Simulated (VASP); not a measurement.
# MgCd3 (Pm-3m) in VASP: notebook

Runs on MgCd3. Level: r2SCAN. Tasks: single point.

All numbers are computed with VASP 6.6.1; they aren't measurements. Logs are shortened: lines on timing, memory, paths and dates and some standing lists are left out, and cuts for length are marked.

### 1 The cell of the first run

Symmetry: Pm-3m, No. 221, cubic system. Conventional cell: a = 4.353 Å, b = 4.353 Å, c = 4.353 Å, α = 90.00°, β = 90.00°, γ = 90.00°. Mg (site symmetry m-3m) has 12 Cd at 3.08 Å within 4.1 Å. Cd (site symmetry 4/mmm) has 4 Mg at 3.08 Å and 8 Cd at 3.08 Å within 4.1 Å.

### 2 Single point, r2SCAN (volume scaled by 0.97)

Contents of POSCAR:

```
MgCd3
1.0
    4.3526140284      0.0000000000      0.0000000000
    0.0000000000      4.3526140284      0.0000000000
    0.0000000000      0.0000000000      4.3526140284
Mg Cd
1 3
Direct
    0.0000000000      0.0000000000      0.0000000000
    0.5000000000      0.5000000000      0.0000000000
    0.5000000000      0.0000000000      0.5000000000
    0.0000000000      0.5000000000      0.5000000000
```

Contents of INCAR.step1:

```
  PREC = Accurate
  ENCUT = 520
  ISMEAR = 0
  SIGMA = 0.1
  LREAL = F
  LASPH = T
  NELM = 80
  NBANDS = 27
  GGA = PE
  ALGO = Normal
  EDIFF = 1E-4
  LWAVE = T
  LCHARG = F
```

Contents of INCAR.step2:

```
  PREC = Accurate
  ENCUT = 520
  EDIFF = 1E-6
  ISMEAR = 0
  SIGMA = 0.1
  LREAL = F
  LASPH = T
  NELM = 80
  ALGO = Normal
  ISIF = 2
  LWAVE = F
  LCHARG = F
  METAGGA = R2SCAN
  LMIXTAU = T
  NBANDS = 27
  ISTART = 1
```

Contents of KPOINTS:

```
regular mesh
0
Gamma
  10 10 10
```

Potentials or basis: VASP PAW PBE potentials, release 64 (Mg, Cd).

The run is started by

```console
$ cat potpaw_PBE.64/Mg/POTCAR potpaw_PBE.64/Cd/POTCAR > POTCAR
$ cp INCAR.step1 INCAR
$ mpirun -np 1 vasp_std > vasp.out
$ cp INCAR.step2 INCAR
$ mpirun -np 1 vasp_std > vasp.out
```

OUTCAR:

```text
PREC = Accurate
   ENCUT = 520
   EDIFF = 1E-6
   ISMEAR = 0
   LREAL = F
   LASPH = T
   NELM = 80
   ISIF = 2
   METAGGA = R2SCAN
   ISTART = 1

 ion  position               nearest neighbor table
   1  0.000  0.000  0.000-   2 3.08   3 3.08   4 3.08   3 3.08   4 3.08   2 3.08   4 3.08   4 3.08
                             2 3.08   3 3.08   3 3.08   2 3.08
   2  0.500  0.500  0.000-   1 3.08   3 3.08   4 3.08   3 3.08   4 3.08   1 3.08   3 3.08   3 3.08
                             1 3.08   4 3.08   4 3.08   1 3.08
   3  0.500  0.000  0.500-   1 3.08   2 3.08   4 3.08   1 3.08   2 3.08   2 3.08   4 3.08   2 3.08
                             1 3.08   4 3.08   1 3.08   4 3.08
   4  0.000  0.500  0.500-   1 3.08   2 3.08   3 3.08   1 3.08   2 3.08   1 3.08   3 3.08   1 3.08
                             2 3.08   3 3.08   2 3.08   3 3.08

  LATTYP: Found a simple cubic cell.
 ALAT       =     4.3526140284

  Lattice vectors:

 A1 = (   4.3526140284,   0.0000000000,   0.0000000000)
 A2 = (   0.0000000000,   4.3526140284,   0.0000000000)
 A3 = (   0.0000000000,   0.0000000000,   4.3526140284)

Analysis of symmetry for initial positions (statically):
=====================================================================
 Subroutine PRICEL returns:
 Original cell was already a primitive cell.

 Routine SETGRP: Setting up the symmetry group for a
 simple cubic supercell.

 Subroutine GETGRP returns: Found 48 space group operations
 (whereof 48 operations were pure point group operations)
 out of a pool of 48 trial point group operations.

The static configuration has the point symmetry O_h .

Analysis of symmetry for dynamics (positions and initial velocities):
=====================================================================
 Subroutine PRICEL returns:
 Original cell was already a primitive cell.

 Routine SETGRP: Setting up the symmetry group for a
 simple cubic supercell.

 Subroutine GETGRP returns: Found 48 space group operations
 (whereof 48 operations were pure point group operations)
 out of a pool of 48 trial point group operations.

The dynamic configuration has the point symmetry O_h .

 Subroutine INISYM returns: Found 48 space group operations
 (whereof 48 operations are pure point group operations),
 and found     1 'primitive' translations

----------------------------------------------------------------------------------------

                                     Primitive cell

  volume of cell :      82.4614

  direct lattice vectors                    reciprocal lattice vectors
     4.352614028  0.000000000  0.000000000     0.229746997  0.000000000  0.000000000
     0.000000000  4.352614028  0.000000000     0.000000000  0.229746997  0.000000000
     0.000000000  0.000000000  4.352614028     0.000000000  0.000000000  0.229746997

  length of vectors
     4.352614028  4.352614028  4.352614028     0.229746997  0.229746997  0.229746997

  position of ions in fractional coordinates (direct lattice)
     0.000000000  0.000000000  0.000000000
     0.500000000  0.500000000  0.000000000
     0.500000000  0.000000000  0.500000000
     0.000000000  0.500000000  0.500000000

  ion indices of the primitive-cell ions
   primitive index   ion index
                 1           1
                 2           2
                 3           3
                 4           4

----------------------------------------------------------------------------------------

 KPOINTS: regular mesh

Automatic generation of k-mesh.
 Grid dimensions read from file:
 generate k-points for:   10   10   10

 Generating k-lattice:

  Cartesian coordinates                     Fractional coordinates (reciprocal lattice)
     0.022974700  0.000000000  0.000000000     0.100000000  0.000000000  0.000000000
     0.000000000  0.022974700  0.000000000     0.000000000  0.100000000  0.000000000
     0.000000000  0.000000000  0.022974700     0.000000000  0.000000000  0.100000000

  Length of vectors
     0.022974700  0.022974700  0.022974700

  Shift w.r.t. Gamma in fractional coordinates (k-lattice)
     0.000000000  0.000000000  0.000000000

 Subroutine IBZKPT returns following result:
 ===========================================

 Found     56 irreducible k-points:

 Following reciprocal coordinates:
            Coordinates               Weight
  0.000000  0.000000  0.000000      1.000000
  0.100000  0.000000  0.000000      6.000000
  0.200000  0.000000  0.000000      6.000000
  0.300000  0.000000  0.000000      6.000000
  0.400000  0.000000  0.000000      6.000000
  0.500000  0.000000  0.000000      3.000000
[... 16 lines left out ...]
  0.200000  0.100000  0.100000     24.000000
  0.300000  0.100000  0.100000     24.000000
 [... further k-points ...]
   k-points           NKPTS =     56   k-points in BZ     NKDIM =     56   number of bands    NBANDS=     27
   number of dos      NEDOS =    301   number of ions     NIONS =      4
   total plane-waves  NPLWV =  32768
   dimension x,y,z NGX =    32 NGY =   32 NGZ =   32
   dimension x,y,z NGXF=    64 NGYF=   64 NGZF=   64
   ions per type =               1   3
   NGX,Y,Z   is equivalent  to a cutoff of  12.22, 12.22, 12.22 a.u.
   NGXF,Y,Z  is equivalent  to a cutoff of  24.44, 24.44, 24.44 a.u.
 SYSTEM =  unknown system
   PREC   = accura    normal or accurate (medium, high low for compatibility)
   ISTART =      1    job   : 0-new  1-cont  2-samecut
   ICHARG =      0    charge: 1-file 2-atom 10-const
   ISPIN  =      1    spin polarized calculation?
   LNONCOLLINEAR =      F non collinear calculations
   LSORBIT =      F    spin-orbit coupling
   LASPH  =      T    aspherical Exc in radial PAW
   ENCUT  =  520.0 eV  38.22 Ry    6.18 a.u.   8.09  8.09  8.09*2*pi/ulx,y,z
   NELM   =     80;   NELMIN=  2; NELMDL=  0     # of ELM steps
   EDIFF  = 0.1E-05   stopping-criterion for ELM
   LREAL  =      F    real-space projection
   EDIFFG = 0.1E-04   stopping-criterion for IOM
   NSW    =      0    number of steps for IOM
   IBRION =     -1    ionic relax: 0-MD 1-quasi-New 2-CG
   NFREE  =      0    steps in history (QN), initial steepest desc. (CG)
   ISIF   =      2    stress and relaxation
   ISYM   =      2    0-nonsym 1-usesym 2-fastsym
   POTIM  = 0.5000    time-step for ionic-motion
   TEBEG  =    0.0;   TEEND  =   0.0 temperature during run
   PSTRESS=    0.0 pullay stress
   NELECT =      38.0000    total number of electrons
   NUPDOWN=      -1.0000    fix difference up-down
   EMIN   =  10.00;   EMAX   =-10.00  energy-range for DOS
   EFERMI =   0.00;   METHOD = LEGACY
   ISMEAR =     0;   SIGMA  =   0.10  broadening in eV -4-tet -1-fermi 0-gaus
   EFERMI_NEDOS =   21; number of points for ismear=-14 and -15
   IALGO  =     38    algorithm
   IMIX   =      4    mixing-type and parameters
     AMIX     =   0.40;   BMIX     =  1.00
     AMIX_MAG =   1.60;   BMIX_MAG =  1.00
  volume/ion in A,a.u.               =      20.62       139.12
  Fermi-wavevector in a.u.,A,eV,Ry     =   1.264501  2.389561 21.755212  1.598963
  Thomas-Fermi vector in A             =   2.397803
   LORBIT       =      0    0 simple, 1 ext, 2 COOP (PROOUT), +10 PAW based schemes
   METAGGA = R2SCAN    functional components
   LHFCALC =     F    Hartree Fock is set to
   AEXX    =    0.0000 exact exchange contribution
   IVDW    =     0    specifies the selected vdW correction
   LEPSILON=     F    determine dielectric tensor
   LRPA    =     F    only Hartree local field effects (RPA)
 non-spin polarized calculation
 Gauss-broadening in eV      SIGMA  =   0.10
  energy-cutoff  :      520.00
  volume of cell :       82.46
 maximum number of plane-waves:      2272
   NGX = 17   NGY = 17   NGZ = 17

 number of electron      37.9999979 magnetization

 Free energy of the ion-electron system (eV)
  ---------------------------------------------------
  ext. energy  EPLUGINS =         0.00000000
  ---------------------------------------------------
  free energy    TOTEN  =       -64.65196162 eV

  energy without entropy =      -64.64598902  energy(sigma->0) =      -64.64897532

 E-fermi :   3.2726     XC(G=0): -11.4926

 val. band max:        3.2690268324   @ k =   0.5000   0.5000   0.3000
 cond. band min:       3.2922054386   @ k =   0.4000   0.4000   0.2000
 fundamental gap:      0.0231786062
 Fermi energy:         3.2726027395

 k-point     1 :       0.0000    0.0000    0.0000
  band No.  band energies     occupation
      1      -7.0895      2.00000
      2      -6.9358      2.00000
      3      -6.9358      2.00000
      4      -6.9358      2.00000
      5      -6.6695      2.00000
      6      -6.6695      2.00000
[... 19 lines left out ...]
     26      10.8070      0.00000
     27      10.8070      0.00000

 k-point     2 :       0.1000    0.0000    0.0000
  band No.  band energies     occupation
      1      -7.0609      2.00000
      2      -6.9267      2.00000
      3      -6.9098      2.00000
      4      -6.9098      2.00000
      5      -6.6624      2.00000
      6      -6.6414      2.00000
[... 19 lines left out ...]
     26      10.4134      0.00000
     27      10.9146      0.00000

 k-point     3 :       0.2000    0.0000    0.0000
  band No.  band energies     occupation
      1      -6.9804      2.00000
      2      -6.9018      2.00000
      3      -6.8334      2.00000
      4      -6.8334      2.00000
      5      -6.6449      2.00000
      6      -6.5622      2.00000
[... 19 lines left out ...]
     26       9.6069      0.00000
     27      11.2552      0.00000

 k-point     4 :       0.3000    0.0000    0.0000
  band No.  band energies     occupation
      1      -6.8686      2.00000
      2      -6.8668      2.00000
      3      -6.7123      2.00000
      4      -6.7123      2.00000
      5      -6.6188      2.00000
      6      -6.4468      2.00000
[... 19 lines left out ...]
     26      10.0687      0.00000
     27      11.8072      0.00000
[... 516 lines left out ...]
      4      -6.8657      2.00000
      5      -6.6144      2.00000
      6      -6.6144      2.00000
[... 19 lines left out ...]
     26      11.1226      0.00000
     27      11.1226      0.00000

 k-point    23 :       0.2000    0.1000    0.1000
  band No.  band energies     occupation
      1      -6.9436      2.00000
      2      -6.8649      2.00000
      3      -6.8002      2.00000
      4      -6.7989      2.00000
      5      -6.5931      2.00000
      6      -6.5321      2.00000
[... 19 lines left out ...]
     26      10.6744      0.00000
     27      10.8011      0.00000

 k-point    24 :       0.3000    0.1000    0.1000
  band No.  band energies     occupation
      1      -6.8619      2.00000
      2      -6.8061      2.00000
      3      -6.6925      2.00000
      4      -6.6881      2.00000
      5      -6.5646      2.00000
      6      -6.4160      2.00000
[... 19 lines left out ...]
     26       9.8729      0.00000
     27      10.3632      0.00000

 [... further k-points ...]
[... 5 lines left out ...]
  --------------------------------------------------------------------------------------
  -------------------------------------------------------------------------------------
  Total        0.9606030      0.9606030      0.9606030     -0.0000000     -0.0000000      0.0000000
  in kB       18.6639704     18.6639704     18.6639704     -0.0000000     -0.0000000      0.0000000
  external PRESSURE =      18.6639704 kB  Pullay stress =       0.0000000 kB

 VOLUME and BASIS-vectors are now :
 -----------------------------------------------------------------------------
  energy-cutoff  :      520.00
  volume of cell :       82.46
      direct lattice vectors                 reciprocal lattice vectors
     4.352614028  0.000000000  0.000000000     0.229746997  0.000000000  0.000000000
     0.000000000  4.352614028  0.000000000     0.000000000  0.229746997  0.000000000
     0.000000000  0.000000000  4.352614028     0.000000000  0.000000000  0.229746997

 POSITION                                       TOTAL-FORCE (eV/Angst)
 -----------------------------------------------------------------------------------
      0.00000      0.00000      0.00000         0.000000      0.000000      0.000000
      2.17631      2.17631      0.00000         0.000000      0.000000      0.000000
      2.17631      0.00000      2.17631         0.000000      0.000000      0.000000
      0.00000      2.17631      2.17631         0.000000      0.000000      0.000000
 -----------------------------------------------------------------------------------
    total drift:                                0.000000     -0.000000     -0.000000

  FREE ENERGIE OF THE ION-ELECTRON SYSTEM (eV)
  ---------------------------------------------------
  free  energy   TOTEN  =       -64.6519616198 eV

  energy  without entropy=      -64.6459890187  energy(sigma->0) =      -64.64897532
```

It took 9.4 min on 1 thread of Oxide Virtual Turin-like, shared host; peak memory 0.22 GiB.

What came out:

* Free energy: -64.6520 eV
* Pressure: 1.9 GPa
* Band gap on the k mesh: zero (band 19 reaches 4.84 eV, above the bottom of band 20 at 1.51 eV)

Caveat: the PAW data sets were made with another functional, which shifts forces and pressure a little.

### 3 Single point, r2SCAN (volume scaled by 1.03)

Contents of POSCAR:

```
MgCd3
1.0
    4.4405693222      0.0000000000      0.0000000000
    0.0000000000      4.4405693222      0.0000000000
    0.0000000000      0.0000000000      4.4405693222
Mg Cd
1 3
Direct
    0.0000000000      0.0000000000      0.0000000000
    0.5000000000      0.5000000000      0.0000000000
    0.5000000000      0.0000000000      0.5000000000
    0.0000000000      0.5000000000      0.5000000000
```

Contents of INCAR.step1:

```
PREC = Accurate ; ENCUT = 520
ISMEAR = 0 ; SIGMA = 0.1
LREAL = F ; LASPH = T
NELM = 60 ; NBANDS = 27
GGA = PE ; ALGO = Normal
EDIFF = 1E-4 ; LWAVE = T
LCHARG = F
```

Contents of INCAR.step2:

```
PREC = Accurate ; ENCUT = 520
EDIFF = 1E-6 ; ISMEAR = 0
SIGMA = 0.1 ; LREAL = F
LASPH = T ; NELM = 60
ALGO = Normal ; ISIF = 2
LWAVE = F ; LCHARG = F
METAGGA = R2SCAN ; LMIXTAU = T
NBANDS = 27 ; ISTART = 1
```

KPOINTS is that of step 2.

Potentials or basis: VASP PAW PBE potentials, release 64 (Mg, Cd).

The run is started by

```console
$ cat potpaw_PBE.64/Mg/POTCAR potpaw_PBE.64/Cd/POTCAR > POTCAR
$ cp INCAR.step1 INCAR
$ mpirun -np 1 vasp_std > vasp.out
$ cp INCAR.step2 INCAR
$ mpirun -np 1 vasp_std > vasp.out
```

Wall time 15 min (1 thread of Oxide Virtual Turin-like, shared host); peak memory 0.26 GiB.

The run converged. Its results:

| Property | Result |
| --- | --- |
| Free energy | -64.6561 eV |
| Pressure | -1.4 GPa |
| Band gap on the k mesh | zero (band 19 reaches 4.42 eV, above the bottom of band 20 at 1.03 eV) |

Levels at points of the mesh, in eV from the Fermi level:
```
           k point  band 15  band 16  band 17  band 18  band 19  band 20  band 21  band 22  band 23  band 24
(0.00, 0.00, 0.00)    -8.60    -8.60    -0.81    -0.81    -0.81     0.91     0.91     2.80     7.27     7.27
(0.50, 0.00, 0.00)    -8.60    -6.71    -6.40     1.57     1.57     2.24     2.24     2.37     2.79     3.25
(0.50, 0.50, 0.00)    -9.05    -4.66    -4.20    -4.20    -3.60     3.78     3.78     4.81     4.82     4.91
(0.50, 0.50, 0.50)    -8.70    -2.42    -2.42    -2.42    -2.32    -1.82    -1.82    -1.82     0.25    13.17
```

Caveat: the PAW data sets were made with another functional, which shifts forces and pressure a little.
